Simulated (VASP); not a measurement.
# Be5Pd (F-43m) in VASP: notebook

Runs on Be5Pd. Level: PBEsol. Tasks: single point.

Everything below comes from runs of VASP 6.6.1. Logs are shortened: lines on timing, memory, paths and dates and some standing lists are left out, and cuts for length are marked.

### Step 1. The cell of the first run

Symmetry: F-43m, No. 216, cubic system. Conventional cell: a = 6.080 Å, b = 6.080 Å, c = 6.080 Å, α = 90.00°, β = 90.00°, γ = 90.00°. Within 3.3 Å of Be (site symmetry -43m) lie 12 Be at 2.52 Å and 4 Pd at 2.63 Å. Within 2.8 Å of Be (site symmetry 3m) lie 9 Be at 2.14 to 2.52 Å and 3 Pd at 2.52 Å. Pd (site symmetry -43m) has 16 Be at 2.52 to 2.63 Å within 3.3 Å.

### Step 2. Single point, PBEsol

INCAR

```
PREC     = Accurate       # precision mode
ENCUT    = 520            # plane-wave cutoff, eV
EDIFF    = 1E-6           # SCF threshold, eV
ISMEAR   = -1             # smearing method
SIGMA    = 0.1            # smearing width, eV
LREAL    = False          # projectors in reciprocal space
LASPH    = True           # aspherical terms in the spheres
NELM     = 80             # most SCF steps
ALGO     = Normal         # electronic algorithm
ISIF     = 2              # what is computed and relaxed
LWAVE    = False          # write WAVECAR
LCHARG   = False          # write CHGCAR
GGA      = PS             # functional
NBANDS   = 19             # bands
```

KPOINTS

```
Automatic mesh
0
Gamma
  7 7 7
```

POSCAR

```
Be5Pd
1.0
    0.0000000000      3.0401178515      3.0401178515
    3.0401178515      0.0000000000      3.0401178515
    3.0401178515      3.0401178515      0.0000000000
Be Pd
5 1
Direct
    0.2500000000      0.2500000000      0.2500000000
    0.6246144500      0.6246144500      0.6246144500
    0.1261566500      0.6246144500      0.6246144500
    0.6246144500      0.1261566500      0.6246144500
    0.6246144500      0.6246144500      0.1261566500
    0.0000000000      0.0000000000      0.0000000000
```

Potentials or basis: VASP PAW PBE potentials, release 64 (Be, Pd).

On the command line:

```bash
> cat potpaw_PBE.64/Be/POTCAR potpaw_PBE.64/Pd/POTCAR > POTCAR
> mpirun -np 1 vasp_std > vasp.out
```

OUTCAR:

```text
PREC = Accurate
   ENCUT = 520
   EDIFF = 1E-6
   ISMEAR = -1
   LREAL = False
   LASPH = True
   NELM = 80
   ISIF = 2
   GGA = PS

 ion  position               nearest neighbor table
   1  0.250  0.250  0.250-   6 2.63   6 2.63   6 2.63   6 2.63
   2  0.625  0.625  0.625-   3 2.14   4 2.14   5 2.14   3 2.16   4 2.16   5 2.16   6 2.52   6 2.52
                             6 2.52
   3  0.126  0.625  0.625-   2 2.14   4 2.14   5 2.14   4 2.16   5 2.16   2 2.16   6 2.52   6 2.52
                             6 2.52
   4  0.625  0.126  0.625-   2 2.14   3 2.14   5 2.14   3 2.16   5 2.16   2 2.16   6 2.52   6 2.52
                             6 2.52
   5  0.625  0.625  0.126-   2 2.14   3 2.14   4 2.14   4 2.16   3 2.16   2 2.16   6 2.52   6 2.52
                             6 2.52
   6  0.000  0.000  0.000-   3 2.52   4 2.52   5 2.52   2 2.52   2 2.52   2 2.52   5 2.52   3 2.52
                             4 2.52   4 2.52   3 2.52   5 2.52   1 2.63   1 2.63   1 2.63   1 2.63

  LATTYP: Found a face centered cubic cell.
 ALAT       =     6.0802357030

  Lattice vectors:

 A1 = (   0.0000000000,   3.0401178515,   3.0401178515)
 A2 = (   3.0401178515,   0.0000000000,   3.0401178515)
 A3 = (   3.0401178515,   3.0401178515,   0.0000000000)

Analysis of symmetry for initial positions (statically):
=====================================================================
 Subroutine PRICEL returns:
 Original cell was already a primitive cell.

 Routine SETGRP: Setting up the symmetry group for a
 face centered cubic supercell.

 Subroutine GETGRP returns: Found 24 space group operations
 (whereof 24 operations were pure point group operations)
 out of a pool of 48 trial point group operations.

The static configuration has the point symmetry T_d .

Analysis of symmetry for dynamics (positions and initial velocities):
=====================================================================
 Subroutine PRICEL returns:
 Original cell was already a primitive cell.

 Routine SETGRP: Setting up the symmetry group for a
 face centered cubic supercell.

 Subroutine GETGRP returns: Found 24 space group operations
 (whereof 24 operations were pure point group operations)
 out of a pool of 48 trial point group operations.

The dynamic configuration has the point symmetry T_d .

 Subroutine INISYM returns: Found 24 space group operations
 (whereof 24 operations are pure point group operations),
 and found     1 'primitive' translations

----------------------------------------------------------------------------------------

                                     Primitive cell

  volume of cell :      56.1955

  direct lattice vectors                    reciprocal lattice vectors
     0.000000000  3.040117851  3.040117851    -0.164467308  0.164467308  0.164467308
     3.040117851  0.000000000  3.040117851     0.164467308 -0.164467308  0.164467308
     3.040117851  3.040117851  0.000000000     0.164467308  0.164467308 -0.164467308

  length of vectors
     4.299375897  4.299375897  4.299375897     0.284865734  0.284865734  0.284865734

  position of ions in fractional coordinates (direct lattice)
     0.250000000  0.250000000  0.250000000
     0.624614450  0.624614450  0.624614450
     0.126156650  0.624614450  0.624614450
     0.624614450  0.126156650  0.624614450
     0.624614450  0.624614450  0.126156650
     0.000000000  0.000000000  0.000000000

  ion indices of the primitive-cell ions
   primitive index   ion index
                 1           1
                 2           2
                 3           3
                 4           4
                 5           5
                 6           6

----------------------------------------------------------------------------------------

 KPOINTS: Automatic mesh

Automatic generation of k-mesh.
 Grid dimensions read from file:
 generate k-points for:    7    7    7

 Generating k-lattice:

  Cartesian coordinates                     Fractional coordinates (reciprocal lattice)
    -0.023495330  0.023495330  0.023495330     0.142857143  0.000000000  0.000000000
     0.023495330 -0.023495330  0.023495330     0.000000000  0.142857143  0.000000000
     0.023495330  0.023495330 -0.023495330     0.000000000  0.000000000  0.142857143

  Length of vectors
     0.040695105  0.040695105  0.040695105

  Shift w.r.t. Gamma in fractional coordinates (k-lattice)
     0.000000000  0.000000000  0.000000000

 Subroutine IBZKPT returns following result:
 ===========================================

 Found     20 irreducible k-points:

 Following reciprocal coordinates:
            Coordinates               Weight
  0.000000  0.000000  0.000000      1.000000
  0.142857  0.000000  0.000000      8.000000
  0.285714  0.000000  0.000000      8.000000
  0.428571  0.000000  0.000000      8.000000
  0.142857  0.142857  0.000000      6.000000
  0.285714  0.142857  0.000000     24.000000
[... 12 lines left out ...]
 -0.428571  0.428571  0.142857     24.000000
 -0.285714  0.428571  0.142857     24.000000
   k-points           NKPTS =     20   k-points in BZ     NKDIM =     20   number of bands    NBANDS=     19
   number of dos      NEDOS =    301   number of ions     NIONS =      6
   total plane-waves  NPLWV =  32768
   dimension x,y,z NGX =    32 NGY =   32 NGZ =   32
   dimension x,y,z NGXF=    64 NGYF=   64 NGZF=   64
   ions per type =               5   1
   NGX,Y,Z   is equivalent  to a cutoff of  12.37, 12.37, 12.37 a.u.
   NGXF,Y,Z  is equivalent  to a cutoff of  24.75, 24.75, 24.75 a.u.
 SYSTEM =  unknown system
   PREC   = accura    normal or accurate (medium, high low for compatibility)
   ISTART =      0    job   : 0-new  1-cont  2-samecut
   ICHARG =      2    charge: 1-file 2-atom 10-const
   ISPIN  =      1    spin polarized calculation?
   LNONCOLLINEAR =      F non collinear calculations
   LSORBIT =      F    spin-orbit coupling
   LASPH  =      T    aspherical Exc in radial PAW
   ENCUT  =  520.0 eV  38.22 Ry    6.18 a.u.   7.99  7.99  7.99*2*pi/ulx,y,z
   NELM   =     80;   NELMIN=  2; NELMDL= -5     # of ELM steps
   EDIFF  = 0.1E-05   stopping-criterion for ELM
   LREAL  =      F    real-space projection
   EDIFFG = 0.1E-04   stopping-criterion for IOM
   NSW    =      0    number of steps for IOM
   IBRION =     -1    ionic relax: 0-MD 1-quasi-New 2-CG
   NFREE  =      0    steps in history (QN), initial steepest desc. (CG)
   ISIF   =      2    stress and relaxation
   ISYM   =      2    0-nonsym 1-usesym 2-fastsym
   POTIM  = 0.5000    time-step for ionic-motion
   TEBEG  =    0.0;   TEEND  =   0.0 temperature during run
   PSTRESS=    0.0 pullay stress
   NELECT =      20.0000    total number of electrons
   NUPDOWN=      -1.0000    fix difference up-down
   EMIN   =  10.00;   EMAX   =-10.00  energy-range for DOS
   EFERMI =   0.00;   METHOD = LEGACY
   ISMEAR =    -1;   SIGMA  =   0.10  broadening in eV -4-tet -1-fermi 0-gaus
   EFERMI_NEDOS =   21; number of points for ismear=-14 and -15
   IALGO  =     38    algorithm
   IMIX   =      4    mixing-type and parameters
     AMIX     =   0.40;   BMIX     =  1.00
     AMIX_MAG =   1.60;   BMIX_MAG =  1.00
  volume/ion in A,a.u.               =       9.37        63.20
  Fermi-wavevector in a.u.,A,eV,Ry     =   1.160160  2.192384 18.313038  1.345970
  Thomas-Fermi vector in A             =   2.296745
   LORBIT       =      0    0 simple, 1 ext, 2 COOP (PROOUT), +10 PAW based schemes
   GGA     = PS    functional components
   LHFCALC =     F    Hartree Fock is set to
   AEXX    =    0.0000 exact exchange contribution
   IVDW    =     0    specifies the selected vdW correction
   LEPSILON=     F    determine dielectric tensor
   LRPA    =     F    only Hartree local field effects (RPA)
 non-spin polarized calculation
  energy-cutoff  :      520.00
  volume of cell :       56.20
 maximum number of plane-waves:      1532
   NGX = 15   NGY = 15   NGZ = 15

 number of electron      20.0000002 magnetization

 Free energy of the ion-electron system (eV)
  ---------------------------------------------------
  ext. energy  EPLUGINS =         0.00000000
  ---------------------------------------------------
  free energy    TOTEN  =       -27.88069771 eV

  energy without entropy =      -27.85710423  energy(sigma->0) =      -27.86890097

 E-fermi :   7.3579     XC(G=0): -11.2211

 val. band max:        7.2819021443   @ k =   0.0000   0.0000   0.0000
 cond. band min:       7.3807079594   @ k =  -0.4286   0.4286   0.0000
 fundamental gap:      0.0988058151
 Fermi energy:         7.3578619191

 k-point     1 :       0.0000    0.0000    0.0000
  band No.  band energies     occupation
      1      -2.7239      2.00000
      2       2.2828      2.00000
      3       2.2828      2.00000
      4       2.2828      2.00000
      5       2.9250      2.00000
      6       2.9250      2.00000
[... 11 lines left out ...]
     18      13.2506      0.00000
     19      13.2506      0.00000

 k-point     2 :       0.1429    0.0000    0.0000
  band No.  band energies     occupation
      1      -2.5163      2.00000
      2       2.0322      2.00000
      3       2.3352      2.00000
      4       2.3352      2.00000
      5       2.9419      2.00000
      6       2.9419      2.00000
[... 11 lines left out ...]
     18      14.2946      0.00000
     19      14.2946      0.00000

 k-point     3 :       0.2857    0.0000    0.0000
  band No.  band energies     occupation
      1      -1.9085      2.00000
      2       1.3282      2.00000
      3       2.3845      2.00000
      4       2.3845      2.00000
      5       3.1049      2.00000
      6       3.1049      2.00000
[... 346 lines left out ...]
      1      -0.2281      2.00000
      2       0.9433      2.00000
      3       1.3548      2.00000
      4       2.2833      2.00000
      5       3.3411      2.00000
      6       3.4340      2.00000
[... 11 lines left out ...]
     18      16.3702      0.00000
     19      16.5235      0.00000

 k-point    20 :      -0.2857    0.4286    0.1429
  band No.  band energies     occupation
      1       0.3164      2.00000
      2       0.6534      2.00000
      3       1.0616      2.00000
      4       2.0251      2.00000
      5       3.2135      2.00000
      6       3.4735      2.00000
[... 11 lines left out ...]
     18      16.5404      0.00000
     19      16.6553      0.00000

------------------------ aborting loop because EDIFF is reached ----------------------------------------

  FORCE on cell =-STRESS in cart. coord.  units (eV):
  Direction    XX          YY          ZZ          XY          YZ          ZX
  --------------------------------------------------------------------------------------
  -------------------------------------------------------------------------------------
  Total       -3.0485833     -3.0485833     -3.0485833     -0.0000000      0.0000000     -0.0000000
  in kB      -86.9175323    -86.9175323    -86.9175323     -0.0000000      0.0000000     -0.0000000
  external PRESSURE =     -86.9175323 kB  Pullay stress =       0.0000000 kB

 VOLUME and BASIS-vectors are now :
 -----------------------------------------------------------------------------
  energy-cutoff  :      520.00
  volume of cell :       56.20
      direct lattice vectors                 reciprocal lattice vectors
     0.000000000  3.040117851  3.040117851    -0.164467308  0.164467308  0.164467308
     3.040117851  0.000000000  3.040117851     0.164467308 -0.164467308  0.164467308
     3.040117851  3.040117851  0.000000000     0.164467308  0.164467308 -0.164467308

 POSITION                                       TOTAL-FORCE (eV/Angst)
 -----------------------------------------------------------------------------------
      1.52006      1.52006      1.52006        -0.000000     -0.000000     -0.000000
      3.79780      3.79780      3.79780         0.047791      0.047791      0.047791
      3.79780      2.28243      2.28243         0.047791     -0.047791     -0.047791
      2.28243      3.79780      2.28243        -0.047791      0.047791     -0.047791
      2.28243      2.28243      3.79780        -0.047791     -0.047791      0.047791
      0.00000      0.00000      0.00000        -0.000000     -0.000000     -0.000000
 -----------------------------------------------------------------------------------
    total drift:                                0.000000      0.000000     -0.000000

  FREE ENERGIE OF THE ION-ELECTRON SYSTEM (eV)
  ---------------------------------------------------
  free  energy   TOTEN  =       -27.8806977104 eV

  energy  without entropy=      -27.8571042274  energy(sigma->0) =      -27.86890097
```

Wall time 16 s (1 thread of Intel Xeon Platinum 8259CL at 2.50GHz (Skylake/Cascade Lake), shared host); peak memory 0.18 GiB.

Results:

- Free energy: -27.8807 eV
- Pressure: -8.7 GPa
- Largest force: 0.083 eV/Å
- Band gap on the k mesh: zero (bands 10 and 11 overlap by 0.61 eV)

Forces in eV/Å, atoms in the order of the input:
```
Be   0.000  0.000  0.000
Be   0.048  0.048  0.048
Be   0.048 -0.048 -0.048
Be  -0.048  0.048 -0.048
Be  -0.048 -0.048  0.048
Pd   0.000  0.000  0.000
```

Levels at points of the mesh, in eV from the Fermi level:
| k point | band 6 | band 7 | band 8 | band 9 | band 10 | band 11 | band 12 | band 13 | band 14 | band 15 |
| --- | --- | --- | --- | --- | --- | --- | --- | --- | --- | --- |
| (0.00, 0.00, 0.00) | -4.43 | -3.40 | -0.08 | -0.08 | -0.08 | 2.99 | 3.12 | 3.12 | 3.12 | 4.61 |

Caveat: the cell stands under tension; the PAW data sets were made with another functional, which shifts forces and pressure a little.

### Step 3. Single point, PBEsol

This run uses another cell than the first one, of 9.60 Å³/atom.

INCAR

```
ALGO = Normal
EDIFF = 1E-6
ENCUT = 520
GGA = PS
ISIF = 2
ISMEAR = -1
LASPH = T
LCHARG = F
LREAL = F
LWAVE = F
NBANDS = 19
NELM = 100
PREC = Accurate
SIGMA = 0.1
```

KPOINTS

```
k-points
0
Gamma
  7 7 7
```

POSCAR: that of step 2 with these lines changed.

```diff
@@ -2,5 +2,5 @@
 1.0
-    0.0000000000      3.0401178515      3.0401178515
-    3.0401178515      0.0000000000      3.0401178515
-    3.0401178515      3.0401178515      0.0000000000
+    0.0000000000      3.0655593510      3.0655593510
+    3.0655593510      0.0000000000      3.0655593510
+    3.0655593510      3.0655593510      0.0000000000
 Be Pd
```

Potentials or basis: VASP PAW PBE potentials, release 64 (Be, Pd).

On the command line:

```bash
> cat potpaw_PBE.64/Be/POTCAR potpaw_PBE.64/Pd/POTCAR > POTCAR
> mpirun -np 1 vasp_std > vasp.out
```

It took 16 s on 1 thread of Intel Xeon Platinum 8259CL at 2.50GHz (Skylake/Cascade Lake), shared host; peak memory 0.18 GiB.

Results (log left out):

```
Free energy            : -27.7908 eV
Pressure               : -11.5 GPa
Largest force          : 0.090 eV/Å
Band gap on the k mesh : zero (bands 10 and 11 overlap by 0.64 eV)
```

Forces on the atoms (eV/Å):
```
Be   0.000  0.000  0.000
Be   0.052  0.052  0.052
Be   0.052 -0.052 -0.052
Be  -0.052  0.052 -0.052
Be  -0.052 -0.052  0.052
Pd   0.000  0.000  0.000
```

Levels at points of the mesh, in eV from the Fermi level:
| k point | band 7 | band 8 | band 9 | band 10 | band 11 | band 12 | band 13 | band 14 |
| --- | --- | --- | --- | --- | --- | --- | --- | --- |
| (0.00, 0.00, 0.00) | -3.32 | -0.06 | -0.06 | -0.06 | 2.89 | 3.07 | 3.07 | 3.07 |

Caveat: the cell stands under tension; the PAW data sets were made with another functional, which shifts forces and pressure a little.

The gap in the log of VASP goes by the Fermi energy; the results here count the filled bands.